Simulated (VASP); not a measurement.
# Co3W (Pm-3m) in VASP: further runs

Co3W is run at these levels: PBEsol; tasks: single point.

Everything below comes from runs of VASP 6.6.1. Logs are shortened: lines on timing, memory, paths and dates and some standing lists are left out, and cuts for length are marked.

### 1 The cell of the first run

It takes space group Pm-3m (No. 221, cubic). Conventional cell: a = 3.392 Å, b = 3.392 Å, c = 3.392 Å, α = 90.00°, β = 90.00°, γ = 90.00°. Within 3.2 Å of Co (site symmetry 4/mmm) lie 8 Co at 2.40 Å and 4 W at 2.40 Å. W (site symmetry m-3m) has 12 Co at 2.40 Å within 3.2 Å.

### 2 Single point, PBEsol, collinear spin, ferromagnetic start

INCAR

```
SYSTEM = Co3W
PREC     = Accurate       ! precision mode
ENCUT    = 520            ! plane-wave cutoff, eV
EDIFF    = 1E-6           ! SCF threshold, eV
ISMEAR   = 0              ! smearing method
SIGMA    = 0.1            ! smearing width, eV
LREAL    = .False.        ! projectors in reciprocal space
LASPH    = .True.         ! aspherical terms in the spheres
NELM     = 150            ! most SCF steps
ALGO     = Normal         ! electronic algorithm
ISIF     = 2              ! what is computed and relaxed
LWAVE    = .False.        ! write WAVECAR
LCHARG   = .False.        ! write CHGCAR
ISPIN    = 2              ! spin polarisation
MAGMOM   = 3 3 3 0        ! initial moments
LORBIT   = 11             ! projections on sites
LMAXMIX  = 4              ! l up to which the mixer works
GGA      = PS             ! functional
NBANDS   = 32             ! bands
```

KPOINTS

```
regular mesh
0
Gamma
  12 12 12
  0 0 0
```

POSCAR

```
Co3W
1.0
    3.3919840202      0.0000000000      0.0000000000
    0.0000000000      3.3919840202      0.0000000000
    0.0000000000      0.0000000000      3.3919840202
Co W
3 1
Direct
    0.5000000000      0.5000000000      0.0000000000
    0.5000000000      0.0000000000      0.5000000000
    0.0000000000      0.5000000000      0.5000000000
    0.0000000000      0.0000000000      0.0000000000
```

Potentials or basis: VASP PAW PBE potentials, release 64 (Co, W_sv).

Launch:

```sh
$ cat potpaw_PBE.64/Co/POTCAR potpaw_PBE.64/W_sv/POTCAR > POTCAR
$ mpirun -np 1 vasp_std > vasp.out
```

OUTCAR:

```text
SYSTEM = Co3W
   PREC = Accurate
   ENCUT = 520
   EDIFF = 1E-6
   ISMEAR = 0
   LREAL = .False.
   LASPH = .True.
   NELM = 150
   ISIF = 2
   ISPIN = 2
   LORBIT = 11
   GGA = PS

 ion  position               nearest neighbor table
   1  0.500  0.500  0.000-   2 2.40   3 2.40   4 2.40   2 2.40   3 2.40   2 2.40   4 2.40   2 2.40
                             3 2.40   4 2.40   3 2.40   4 2.40
   2  0.500  0.000  0.500-   1 2.40   3 2.40   4 2.40   1 2.40   4 2.40   1 2.40   3 2.40   1 2.40
                             3 2.40   4 2.40   4 2.40   3 2.40
   3  0.000  0.500  0.500-   1 2.40   2 2.40   4 2.40   1 2.40   4 2.40   2 2.40   4 2.40   4 2.40
                             1 2.40   2 2.40   1 2.40   2 2.40
   4  0.000  0.000  0.000-   1 2.40   2 2.40   3 2.40   2 2.40   3 2.40   1 2.40   3 2.40   3 2.40
                             1 2.40   2 2.40   2 2.40   1 2.40

  LATTYP: Found a simple cubic cell.
 ALAT       =     3.3919840202

  Lattice vectors:

 A1 = (   3.3919840202,   0.0000000000,   0.0000000000)
 A2 = (   0.0000000000,   3.3919840202,   0.0000000000)
 A3 = (   0.0000000000,   0.0000000000,   3.3919840202)

Analysis of symmetry for initial positions (statically):
=====================================================================
 Subroutine PRICEL returns:
 Original cell was already a primitive cell.

 Routine SETGRP: Setting up the symmetry group for a
 simple cubic supercell.

 Subroutine GETGRP returns: Found 48 space group operations
 (whereof 48 operations were pure point group operations)
 out of a pool of 48 trial point group operations.

The static configuration has the point symmetry O_h .

Analysis of symmetry for dynamics (positions and initial velocities):
=====================================================================
 Subroutine PRICEL returns:
 Original cell was already a primitive cell.

 Routine SETGRP: Setting up the symmetry group for a
 simple cubic supercell.

 Subroutine GETGRP returns: Found 48 space group operations
 (whereof 48 operations were pure point group operations)
 out of a pool of 48 trial point group operations.

The dynamic configuration has the point symmetry O_h .

Analysis of structural, dynamic, and magnetic symmetry:
=====================================================================
 Subroutine PRICEL returns:
 Original cell was already a primitive cell.

 Routine SETGRP: Setting up the symmetry group for a
 simple cubic supercell.

 Subroutine GETGRP returns: Found 48 space group operations
 (whereof 48 operations were pure point group operations)
 out of a pool of 48 trial point group operations.

The overall configuration has the point symmetry O_h .

 Subroutine INISYM returns: Found 48 space group operations
 (whereof 48 operations are pure point group operations),
 and found     1 'primitive' translations

----------------------------------------------------------------------------------------

                                     Primitive cell

  volume of cell :      39.0267

  direct lattice vectors                    reciprocal lattice vectors
     3.391984020  0.000000000  0.000000000     0.294812710  0.000000000  0.000000000
     0.000000000  3.391984020  0.000000000     0.000000000  0.294812710  0.000000000
     0.000000000  0.000000000  3.391984020     0.000000000  0.000000000  0.294812710

  length of vectors
     3.391984020  3.391984020  3.391984020     0.294812710  0.294812710  0.294812710

  position of ions in fractional coordinates (direct lattice)
     0.500000000  0.500000000  0.000000000
     0.500000000  0.000000000  0.500000000
     0.000000000  0.500000000  0.500000000
     0.000000000  0.000000000  0.000000000

  ion indices of the primitive-cell ions
   primitive index   ion index
                 1           1
                 2           2
                 3           3
                 4           4

----------------------------------------------------------------------------------------

 KPOINTS: regular mesh

Automatic generation of k-mesh.
 Grid dimensions read from file:
 generate k-points for:   12   12   12

 Generating k-lattice:

  Cartesian coordinates                     Fractional coordinates (reciprocal lattice)
     0.024567726  0.000000000  0.000000000     0.083333333  0.000000000  0.000000000
     0.000000000  0.024567726  0.000000000     0.000000000  0.083333333  0.000000000
     0.000000000  0.000000000  0.024567726     0.000000000  0.000000000  0.083333333

  Length of vectors
     0.024567726  0.024567726  0.024567726

  Shift w.r.t. Gamma in fractional coordinates (k-lattice)
     0.000000000  0.000000000  0.000000000

 Subroutine IBZKPT returns following result:
 ===========================================

 Found     84 irreducible k-points:

 Following reciprocal coordinates:
            Coordinates               Weight
  0.000000  0.000000  0.000000      1.000000
  0.083333  0.000000  0.000000      6.000000
  0.166667  0.000000  0.000000      6.000000
  0.250000  0.000000  0.000000      6.000000
  0.333333  0.000000  0.000000      6.000000
  0.416667  0.000000  0.000000      6.000000
[... 16 lines left out ...]
  0.333333  0.333333  0.000000     12.000000
  0.416667  0.333333  0.000000     24.000000
 [... further k-points ...]
   k-points           NKPTS =     84   k-points in BZ     NKDIM =     84   number of bands    NBANDS=     32
   number of dos      NEDOS =    301   number of ions     NIONS =      4
   total plane-waves  NPLWV =  21952
   dimension x,y,z NGX =    28 NGY =   28 NGZ =   28
   dimension x,y,z NGXF=    56 NGYF=   56 NGZF=   56
   ions per type =               3   1
   NGX,Y,Z   is equivalent  to a cutoff of  13.72, 13.72, 13.72 a.u.
   NGXF,Y,Z  is equivalent  to a cutoff of  27.45, 27.45, 27.45 a.u.
 SYSTEM =  Co3W
   PREC   = accura    normal or accurate (medium, high low for compatibility)
   ISTART =      0    job   : 0-new  1-cont  2-samecut
   ICHARG =      2    charge: 1-file 2-atom 10-const
   ISPIN  =      2    spin polarized calculation?
   LNONCOLLINEAR =      F non collinear calculations
   LSORBIT =      F    spin-orbit coupling
   LASPH  =      T    aspherical Exc in radial PAW
   ENCUT  =  520.0 eV  38.22 Ry    6.18 a.u.   6.31  6.31  6.31*2*pi/ulx,y,z
   NELM   =    150;   NELMIN=  2; NELMDL= -5     # of ELM steps
   EDIFF  = 0.1E-05   stopping-criterion for ELM
   LREAL  =      F    real-space projection
   EDIFFG = 0.1E-04   stopping-criterion for IOM
   NSW    =      0    number of steps for IOM
   IBRION =     -1    ionic relax: 0-MD 1-quasi-New 2-CG
   NFREE  =      0    steps in history (QN), initial steepest desc. (CG)
   ISIF   =      2    stress and relaxation
   ISYM   =      2    0-nonsym 1-usesym 2-fastsym
   POTIM  = 0.5000    time-step for ionic-motion
   TEBEG  =    0.0;   TEEND  =   0.0 temperature during run
   PSTRESS=    0.0 pullay stress
   NELECT =      41.0000    total number of electrons
   NUPDOWN=      -1.0000    fix difference up-down
   EMIN   =  10.00;   EMAX   =-10.00  energy-range for DOS
   EFERMI =   0.00;   METHOD = LEGACY
   ISMEAR =     0;   SIGMA  =   0.10  broadening in eV -4-tet -1-fermi 0-gaus
   EFERMI_NEDOS =   21; number of points for ismear=-14 and -15
   IALGO  =     38    algorithm
   IMIX   =      4    mixing-type and parameters
     AMIX     =   0.40;   BMIX     =  1.00
     AMIX_MAG =   1.60;   BMIX_MAG =  1.00
  volume/ion in A,a.u.               =       9.76        65.84
  Fermi-wavevector in a.u.,A,eV,Ry     =   1.664239  3.144955 37.683932  2.769691
  Thomas-Fermi vector in A             =   2.750817
   LORBIT       =     11    0 simple, 1 ext, 2 COOP (PROOUT), +10 PAW based schemes
   GGA     = PS    functional components
   LHFCALC =     F    Hartree Fock is set to
   AEXX    =    0.0000 exact exchange contribution
   IVDW    =     0    specifies the selected vdW correction
   LEPSILON=     F    determine dielectric tensor
   LRPA    =     F    only Hartree local field effects (RPA)
 spin polarized calculation
 Gauss-broadening in eV      SIGMA  =   0.10
  energy-cutoff  :      520.00
  volume of cell :       39.03
 maximum number of plane-waves:      1068
 NGX is ok and might be reduce to    28
   NGX = 13   NGY = 13   NGZ = 13

 number of electron      41.0000027 magnetization      -0.0116625

 number of electron      41.0000028 magnetization       0.0018061

 Free energy of the ion-electron system (eV)
  ---------------------------------------------------
  ext. energy  EPLUGINS =         0.00000000
  ---------------------------------------------------
  free energy    TOTEN  =       -36.51021447 eV

  energy without entropy =      -36.49132711  energy(sigma->0) =      -36.50077079

 E-fermi :  13.9879     XC(G=0): -14.9516

 val. band max:       13.9868481951   @ k =   0.5000   0.4167   0.3333
 cond. band min:      13.9938090598   @ k =   0.2500   0.2500   0.0833
 fundamental gap:      0.0069608647
 Fermi energy:        13.9879172308

 spin component 1

 k-point     1 :       0.0000    0.0000    0.0000
  band No.  band energies     occupation
      1     -60.3140      1.00000
      2     -24.6287      1.00000
      3     -24.6287      1.00000
      4     -24.6287      1.00000
      5       3.4547      1.00000
      6       6.6412      1.00000
[... 829 lines left out ...]
     31      27.8452      0.00000
     32      28.4936      0.00000

 [... further k-points ...]

 spin component 2

 k-point     1 :       0.0000    0.0000    0.0000
  band No.  band energies     occupation
      1     -60.3142      1.00000
      2     -24.6289      1.00000
      3     -24.6289      1.00000
      4     -24.6289      1.00000
      5       3.4546      1.00000
      6       6.6414      1.00000
[... 829 lines left out ...]
     31      27.8453      0.00000
     32      28.4937      0.00000

 [... further k-points ...]

------------------------ aborting loop because EDIFF is reached ----------------------------------------

  FORCE on cell =-STRESS in cart. coord.  units (eV):
  Direction    XX          YY          ZZ          XY          YZ          ZX
  --------------------------------------------------------------------------------------
  -------------------------------------------------------------------------------------
  Total       13.8963390     13.8963390     13.8963390     -0.0000000      0.0000000     -0.0000000
  in kB      570.4920395    570.4920395    570.4920395     -0.0000000      0.0000000     -0.0000000
  external PRESSURE =     570.4920395 kB  Pullay stress =       0.0000000 kB

 VOLUME and BASIS-vectors are now :
 -----------------------------------------------------------------------------
  energy-cutoff  :      520.00
  volume of cell :       39.03
      direct lattice vectors                 reciprocal lattice vectors
     3.391984020  0.000000000  0.000000000     0.294812710  0.000000000  0.000000000
     0.000000000  3.391984020  0.000000000     0.000000000  0.294812710  0.000000000
     0.000000000  0.000000000  3.391984020     0.000000000  0.000000000  0.294812710

 POSITION                                       TOTAL-FORCE (eV/Angst)
 -----------------------------------------------------------------------------------
      1.69599      1.69599      0.00000         0.000000      0.000000      0.000000
      1.69599      0.00000      1.69599         0.000000      0.000000      0.000000
      0.00000      1.69599      1.69599         0.000000      0.000000      0.000000
      0.00000      0.00000      0.00000         0.000000      0.000000      0.000000
 -----------------------------------------------------------------------------------
    total drift:                                0.000000      0.000000      0.000000

  FREE ENERGIE OF THE ION-ELECTRON SYSTEM (eV)
  ---------------------------------------------------
  free  energy   TOTEN  =       -36.5102144732 eV

  energy  without entropy=      -36.4913271132  energy(sigma->0) =      -36.50077079

 total charge

# of ion       s       p       d       tot
------------------------------------------
    1        0.596   0.770   7.537   8.903
    2        0.596   0.770   7.537   8.903
    3        0.596   0.770   7.537   8.903
    4        2.501   6.435   3.546  12.482
--------------------------------------------------
tot          4.288   8.743  26.159  39.190

 magnetization (x)

# of ion       s       p       d       tot
------------------------------------------
    1       -0.000  -0.000   0.001   0.001
    2       -0.000  -0.000   0.001   0.001
    3       -0.000  -0.000   0.001   0.001
    4       -0.000  -0.000  -0.000  -0.000
--------------------------------------------------
tot         -0.000  -0.000   0.002   0.002
```

Run time: 3.3 min. Hardware: 1 thread of AMD EPYC 9R45 (Zen 5), shared host; peak memory 0.26 GiB.

What came out:

* Free energy: -36.5102 eV
* Pressure: 57.0 GPa
* Net moment: 0.00 μB per cell
* Valence electrons inside the program's atomic spheres: Co 8.90; W 12.48

Caveat: the cell stands under pressure; the moments typed at the start vanished in this run; the PAW data sets were made with another functional, which shifts forces and pressure a little; spin-orbit coupling is left out, which moves the levels of the heavy elements.

### 3 Single point, PBEsol, collinear spin, ferromagnetic start

This run uses another cell than the first one, of 10.44 Å³/atom.

INCAR

```
SYSTEM = Co3W
PREC = Accurate ; ENCUT = 520
EDIFF = 1E-6 ; ISMEAR = 0
SIGMA = 0.1 ; LREAL = .FALSE.
LASPH = .TRUE. ; NELM = 150
ALGO = Normal ; ISIF = 2
LWAVE = .FALSE. ; LCHARG = .FALSE.
ISPIN = 2 ; MAGMOM = 3 3 3 0
LORBIT = 11 ; LMAXMIX = 4
GGA = PS ; NBANDS = 32
```

KPOINTS

```
Automatic mesh
0
G
  12 12 12
  0 0 0
```

POSCAR

```
Co3W
1.0
    3.4691008309      0.0000000000      0.0000000000
    0.0000000000      3.4691008309      0.0000000000
    0.0000000000      0.0000000000      3.4691008309
Co W
3 1
Direct
    0.5000000000      0.5000000000      0.0000000000
    0.5000000000      0.0000000000      0.5000000000
    0.0000000000      0.5000000000      0.5000000000
    0.0000000000      0.0000000000      0.0000000000
```

Potentials or basis: VASP PAW PBE potentials, release 64 (Co, W_sv).

Launch:

```sh
$ cat potpaw_PBE.64/Co/POTCAR potpaw_PBE.64/W_sv/POTCAR > POTCAR
$ mpirun -np 1 vasp_std > vasp.out
```

It took 2.5 min on 1 thread of AMD EPYC 9R45 (Zen 5), shared host; peak memory 0.26 GiB.

Results (log left out):

| Property | Result |
| --- | --- |
| Free energy | -37.1886 eV |
| Pressure | 24.6 GPa |
| Net moment | 0.28 μB per cell |
| Site moments | Co +0.11; W -0.04 μB |
| Valence electrons inside the program's atomic spheres | Co 8.71; W 12.29 |

Levels at points of the mesh, in eV from the Fermi level:
Spin up:
```csv
k point,band 19,band 20,band 21,band 22,band 23,band 24
"(0.00, 0.00, 0.00)",0.31,0.31,2.11,2.11,2.94,2.94
"(0.50, 0.00, 0.00)",-1.22,-0.38,-0.05,-0.05,0.31,1.14
"(0.50, 0.50, 0.00)",-1.40,-1.18,-0.90,0.67,0.67,1.13
"(0.50, 0.50, 0.50)",0.03,0.03,0.28,0.28,0.28,1.76
```
Spin down:
```
           k point  band 18  band 19  band 20  band 21  band 22  band 23
(0.00, 0.00, 0.00)     0.47     0.47     0.47     2.17     2.17     2.94
(0.50, 0.00, 0.00)    -1.16    -1.12    -0.29     0.02     0.02     0.48
(0.50, 0.50, 0.00)    -1.32    -1.32    -1.10    -0.74     0.73     0.73
(0.50, 0.50, 0.50)     0.18     0.18     0.18     0.28     0.28     0.28
```

Caveat: the cell stands under pressure; the PAW data sets were made with another functional, which shifts forces and pressure a little; spin-orbit coupling is left out, which moves the levels of the heavy elements.

(Part 1 of 2 ends here.)
